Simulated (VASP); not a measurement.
**Dynamics of GePt at finite temperature**

Aim: follow GePt in time and read averages from the run. The start is a cell from a database of measured crystal structures.

Calculated with VASP 6.6.1; LDA; plane waves and PAW (Pt, Ge).

Report form: the programs' logs are mostly left out.

**1. The structure**

The structure is orthorhombic, space group Pnma (No. 62). Conventional cell: a = 5.719 Å, b = 3.697 Å, c = 6.084 Å, α = 90.00°, β = 90.00°, γ = 90.00°. Pt has 6 Ge at 2.48 to 2.65 Å nearest. Nearest to Ge lie 6 Pt at 2.48 to 2.65 Å. Farther neighbours are not listed.

**2. Relax the host**

First cell and atoms are relaxed at a raised cutoff, so that later runs start from this functional's own cell.

INCAR reads:

```
SYSTEM = GePt
PREC = Accurate
ENCUT = 350
EDIFF = 1E-06
NELM = 120
ISMEAR = 0
SIGMA = 0.1
LREAL = .FALSE.
ALGO = Normal
GGA = CA
NBANDS = 36
LASPH = .TRUE.
LORBIT = 11
LWAVE = .FALSE.
LCHARG = .FALSE.
KPAR = 4
IBRION = 2
NSW = 40
ISIF = 3
EDIFFG = -0.02
POTIM = 0.4
```

POSCAR reads:

```
GePt
1.0
    5.7190000000      0.0000000000      0.0000000000
    0.0000000000      3.6970000000      0.0000000000
    0.0000000000      0.0000000000      6.0840000000
Pt Ge
4 4
Direct
    0.0005000000      0.7500000000      0.8092000000
    0.4995000000      0.2500000000      0.3092000000
    0.5005000000      0.7500000000      0.6908000000
    0.9995000000      0.2500000000      0.1908000000
    0.8150000000      0.7500000000      0.4100000000
    0.6850000000      0.2500000000      0.9100000000
    0.3150000000      0.7500000000      0.0900000000
    0.1850000000      0.2500000000      0.5900000000
```

KPOINTS reads:

```
Automatic mesh
0
Gamma
4 5 3
0 0 0
```

The projector-augmented-wave data sets are Pt and Ge (LDA family, release 64).

Command:

```console
> mpirun -np 4 vasp_std
```

It took 73 s on 4 MPI ranks of Intel Xeon Platinum 8488C (Sapphire Rapids), shared host; peak memory 0.71 GiB.

The k-mesh is coarse for a metal. The data set Ge keeps the semicore shell frozen, which is cheaper and a little less accurate. The run keeps the 8 symmetry operations of its start, so it cannot find a distortion of lower symmetry.

Step by step:

| step | energy less that of the first step (eV) | largest force (eV/Å) | pressure (GPa) | volume (Å³) |
| --- | --- | --- | --- | --- |
| 1 | 0.0000 | 0.1018 | -1.87 | 128.63 |
| 2 | 0.0033 | 0.0560 | 2.51 | 125.85 |
| 3 | -0.0081 | 0.0737 | 0.07 | 127.35 |
| 4 | -0.0089 | 0.0501 | 0.05 | 127.38 |
| 5 | -0.0097 | 0.0253 | 0.00 | 127.44 |
| 6 | -0.0103 | 0.0106 | -0.02 | 127.46 |
| 7 | -0.0105 | 0.0289 | -0.04 | 127.48 |
| 8 | -0.0105 | 0.0220 | -0.04 | 127.47 |
| 9 | -0.0108 | 0.0096 | 0.10 | 127.39 |

```csv
"conventional cell, symmetrised",before,after,change
a (Å),5.719,5.703,-0.3 %
b (Å),3.697,3.674,-0.6 %
c (Å),6.084,6.080,-0.1 %
volume (Å³/atom),16.08,15.92,-1.0 %
```

The atoms that moved most (Å, as changes of fractional coordinates times the final cell):

| atom | dx | dy | dz | length |
| --- | --- | --- | --- | --- |
| Ge7 | -0.005 | 0.000 | -0.015 | 0.016 |
| Ge5 | -0.005 | 0.000 | 0.015 | 0.016 |
| Ge8 | 0.005 | 0.000 | -0.015 | 0.016 |
| Ge6 | 0.005 | 0.000 | 0.015 | 0.016 |
| Pt1 | -0.004 | 0.000 | -0.009 | 0.009 |
| Pt4 | 0.004 | 0.000 | 0.009 | 0.009 |
| Pt3 | -0.004 | 0.000 | 0.009 | 0.009 |
| Pt2 | 0.004 | 0.000 | -0.009 | 0.009 |

The relaxed structure:

```cif
data_structure
_symmetry_space_group_name_H-M 'P 1'
_symmetry_Int_Tables_number 1
_cell_length_a 5.7027
_cell_length_b 3.6740
_cell_length_c 6.0802
_cell_angle_alpha 90.000
_cell_angle_beta 90.000
_cell_angle_gamma 90.000
_cell_volume 127.39
loop_
_atom_site_label
_atom_site_type_symbol
_atom_site_fract_x
_atom_site_fract_y
_atom_site_fract_z
_atom_site_occupancy
Pt1 Pt 0.99985 0.75000 0.80780 1
Pt2 Pt 0.50015 0.25000 0.30780 1
Pt3 Pt 0.49985 0.75000 0.69220 1
Pt4 Pt 0.00015 0.25000 0.19220 1
Ge5 Ge 0.81420 0.75000 0.41252 1
Ge6 Ge 0.68580 0.25000 0.91252 1
Ge7 Ge 0.31420 0.75000 0.08748 1
Ge8 Ge 0.18580 0.25000 0.58748 1
```

Numbers from this step:

```
electronic cycles       : 57
electrons               : 56
free energy (TOTEN)     : -54.8147 eV
energy at zero smearing : -54.8071 eV
Fermi energy            : 9.142 eV
metallic                : yes
```

The run ended after 9 ionic steps, 0.011 eV below its first step, once forces and stress met EDIFFG = -0.02.

**3. Molecular dynamics**

System of this step: GePt. Symmetry: Pnma, No. 62, orthorhombic system. The conventional cell has a = 5.703 Å, b = 3.674 Å, c = 6.080 Å, α = 90.00°, β = 90.00°, γ = 90.00°. Pt has 6 Ge at 2.47 to 2.64 Å nearest. Nearest to Ge lie 6 Pt at 2.47 to 2.64 Å. Farther neighbours are not listed.

Few k-points, a looser threshold and, at fixed cell, a modest cutoff make many steps affordable, at some cost in the accuracy of forces and more in that of pressure. The electronic smearing is set to the highest ionic temperature of the stage, and to no less than 300 K.

INCAR reads:

```
SYSTEM = GePt
PREC = Normal
ENCUT = 220
EDIFF = 1E-04
NELM = 120
ISMEAR = -1
SIGMA = 0.1551
LREAL = Auto
ALGO = VeryFast
GGA = CA
NBANDS = 136
LASPH = .TRUE.
LWAVE = .FALSE.
LCHARG = .FALSE.
KPAR = 4
IBRION = 0
NSW = 150
POTIM = 2
TEBEG = 1800
TEEND = 1800
ISYM = 0
ISIF = 2
NELMIN = 4
MAXMIX = 40
NBLOCK = 1
RANDOM_SEED = 128277 0 0
NWRITE = 1
MDALGO = 1
ANDERSEN_PROB = 0
```

POSCAR reads:

```
GePt
1.0
   -5.7026882759      3.6740278451      6.0801853390
    5.7026882759     -3.6740278451      6.0801853390
    5.7026882759      3.6740278451     -6.0801853390
Pt Ge
16 16
Direct
    0.7788982585      0.9038254422      0.8749271838
    0.2788982585      0.4038254422      0.8749271838
    0.2788982585      0.9038254422      0.3749271838
    0.7788982585      0.4038254422      0.3749271838
    0.2788982585      0.4039710747      0.3750728163
    0.7788982585      0.9039710747      0.3750728163
    0.7788982585      0.4039710747      0.8750728163
    0.2788982585      0.9039710747      0.8750728163
    0.7211017416      0.5960289253      0.6249271838
    0.2211017416      0.0960289253      0.6249271838
    0.2211017416      0.5960289253      0.1249271838
    0.7211017416      0.0960289253      0.1249271838
    0.2211017416      0.0961745578      0.1250728162
    0.7211017416      0.5961745578      0.1250728162
    0.7211017416      0.0961745578      0.6250728163
    0.2211017416      0.5961745578      0.6250728163
    0.5812616428      0.6133633862      0.7821017435
    0.0812616428      0.1133633862      0.7821017435
    0.0812616428      0.6133633862      0.2821017435
    0.5812616428      0.1133633862      0.2821017435
    0.5812616427      0.7991598993      0.4678982566
    0.0812616428      0.2991598993      0.4678982566
    0.0812616427      0.7991598993      0.9678982566
    0.5812616428      0.2991598993      0.9678982566
    0.4187383572      0.2008401007      0.5321017435
    0.9187383572      0.7008401007      0.5321017435
    0.9187383572      0.2008401007      0.0321017435
    0.4187383573      0.7008401007      0.0321017435
    0.4187383573      0.3866366138      0.2178982566
    0.9187383572      0.8866366138      0.2178982566
    0.9187383572      0.3866366138      0.7178982566
    0.4187383573      0.8866366138      0.7178982566
```

KPOINTS reads:

```
Automatic mesh
0
Gamma
2 2 2
0 0 0
```

Command:

```console
> mpirun -np 4 vasp_std
```

Elapsed: 54 min, on 4 MPI ranks; peak memory 1.6 GiB.

Rows from the run:

```csv
time (fs),T (K),potential (meV/atom),conserved (meV/atom)
2.0,1800,0.0,0.00
22.0,1234,70.9,0.05
42.0,605,149.7,0.12
62.0,765,129.6,0.02
82.0,827,121.8,0.01
102.0,663,142.4,0.05
122.0,673,141.1,0.04
142.0,739,132.8,0.01
160.0,690,139.0,0.04
180.0,834,121.0,0.02
200.0,1115,85.7,-0.03
220.0,1113,86.0,0.02
240.0,1084,89.6,-0.02
260.0,917,110.6,-0.01
280.0,710,136.5,0.01
300.0,807,124.4,-0.02
```

Mean square displacement at the end: Pt 0.039 Å², Ge 0.051 Å².

Positions (Å) and forces (eV/Å) at 300.0 fs:

```xyz
32
Lattice="-5.703 3.674 6.080 5.703 -3.674 6.080 5.703 3.674 -6.080" Properties=species:S:1:pos:R:3:forces:R:3 pbc="T T T"
Pt    5.695    2.688    4.986   -0.938    0.499    0.604
Pt    5.700    2.961   -1.174   -0.049   -0.492   -0.285
Pt    5.765   -1.050    5.026   -1.918    1.801   -0.366
Pt    0.126    2.849    4.590    0.190   -0.439    1.460
Pt    2.891    0.882    1.987   -0.723   -1.341   -1.393
Pt    2.750    0.902    7.902   -0.098    1.042    1.257
Pt    2.887    4.538    1.649   -1.125    0.203    2.263
Pt    8.614    1.018    2.007   -1.568    0.287   -0.023
Pt    2.938    2.774    4.205   -1.036   -0.038   -0.103
Pt    2.790    2.775   -1.876    0.474   -0.617   -0.159
Pt    2.918   -0.945    4.218   -1.119   -0.545   -0.174
Pt   -2.589    2.651    4.403   -1.553    1.840   -1.927
Pt   -0.173    0.988    1.253    0.800   -0.725   -1.893
Pt   -0.114    0.938    7.375    0.959   -0.714   -1.008
Pt    0.009    4.552    1.012    0.110    0.693    0.454
Pt    5.913    0.848    1.253   -0.691    0.282    0.189
Ge    4.385    2.624    2.301    1.947    0.946    0.441
Ge    4.434    2.779   -3.707    0.815   -1.036    0.531
Ge    4.667   -1.027    2.603   -0.122    1.620   -0.076
Ge   -1.151    2.932    2.316   -0.116   -0.300    1.120
Ge    3.850    0.878    5.427    0.523    0.306    1.115
Ge    4.175    0.856   -0.460   -0.871    0.698   -0.577
Ge    9.312    0.886   -0.399    1.148    0.455   -0.205
Ge    3.864    4.556   -0.510    1.409   -1.465   -0.422
Ge    1.837    2.685    0.405    0.754   -0.586    1.591
Ge    1.727    2.747    6.601   -0.187   -0.251   -0.123
Ge   -3.908    2.738    6.588   -0.069    0.849    0.169
Ge    1.657   -0.766    6.693   -0.221   -1.463   -0.717
Ge    0.991    0.956    3.367   -0.223   -0.346    1.212
Ge    0.716    0.863    9.806    2.190   -0.824   -1.803
Ge    1.042    4.707    3.482    0.361    0.936   -0.722
Ge    6.683    1.041    3.654    0.930   -1.275   -0.432
```

Numbers from this step:

```yaml
electronic_cycles: 618
electrons: 224
mean_temperature_over_the_second_half: 913.9 K
mean_potential_energy_over_the_second_half: -6.732 eV/atom
drift_of_conserved_energy: -0.2358 meV/atom/ps
```

The pair distribution g(r) has structure finer than the step of the table below, so its rows give means over 0.25 Å, whole bins alone (the curve runs from 0.0429 to 5.96 Å). Peaks (Å: height): Pt-Pt 2.871: 3.19, 3.729: 0.881, 4.586: 3.11; Pt-Ge 2.443: 6.56, 4.414: 1.84; Ge-Ge 3.129: 1.54, 3.557: 3.60, 5.014: 1.52.

Second half of the stage. The pair distribution g(r) by r; means over each step:

```
r (Å)   Pt-Pt    Pt-Ge   Ge-Ge
 1.75       0        0       0
 2.00       0  0.00560       0
 2.25       0     1.01       0
 2.50  0.0588     5.50  0.0221
 2.75    1.52     2.33   0.437
 3.00    2.41    0.391    1.34
 3.25   0.656   0.0434    1.21
 3.50   0.609   0.0838    2.96
 3.75   0.800    0.383    2.17
 4.00   0.591    0.470   0.889
 4.25    1.26     1.34   0.527
 4.50    2.69     1.69   0.172
 4.75    2.05    0.819   0.445
 5.00   0.410    0.838    1.25
 5.25  0.0457     1.25   0.663
 5.50   0.198     1.05   0.461
 5.75   0.565     1.43   0.899
```

Beyond half the shortest lattice vector, 3.7 Å, g(r) counts periodic images.

From every step, with the plain mean of all displacements taken off; figures from the saved frames alone differ a little. Table of mean square displacement by time:

```csv
time (fs),Pt (Å²),Ge (Å²)
10,0.0023,0.0054
20,0.0088,0.0186
30,0.0184,0.0325
40,0.0296,0.0404
50,0.0409,0.0402
60,0.0516,0.0356
70,0.0606,0.0318
80,0.0673,0.0327
90,0.0713,0.0388
100,0.0728,0.0479
110,0.0721,0.0571
120,0.0701,0.064
130,0.0674,0.0682
140,0.0645,0.0701
150,0.0613,0.0698
160,0.0576,0.0667
170,0.0532,0.0605
180,0.048,0.0519
190,0.0426,0.0431
200,0.0375,0.0365
210,0.0333,0.0334
220,0.0303,0.0336
230,0.0286,0.0358
240,0.0286,0.0394
250,0.0301,0.0438
260,0.033,0.0481
270,0.0363,0.0509
280,0.0392,0.0514
290,0.0409,0.0496
```

**4. Summary of results**

| Item | Value |
| --- | --- |
| stage 1 (nve, 1800 to 1800 K) | mean temperature over the second half 914 K |

What this shows: Over the second half of the last stage the temperature averages 914 K (started at 1800 K, with no thermostat). The stage lasts 298 fs, and over its second half the mean square displacements average 0.039 Å² for Pt and 0.047 Å² for Ge. In the last stage all atoms vibrate about fixed places. The run is short and the cell small, so averages carry sampling noise and a crystal can overheat past its melting point. Pair distances beyond half the cell's width count periodic images.

[Lines on the potential files, build, host, timing and source positions are cut from VASP's logs without a mark.]

[Logs are printed without paths, hosts, clocks, repeated set-up lines and the standing remarks that a program may print on its own settings, such as how far it seeks lower states.]

[Hosts, paths, dates, database ids (printed as entryN), source tags and the programs' standing remarks are cut or masked in the printed files.]

[Runs that stopped without an error message from VASP are left out.]
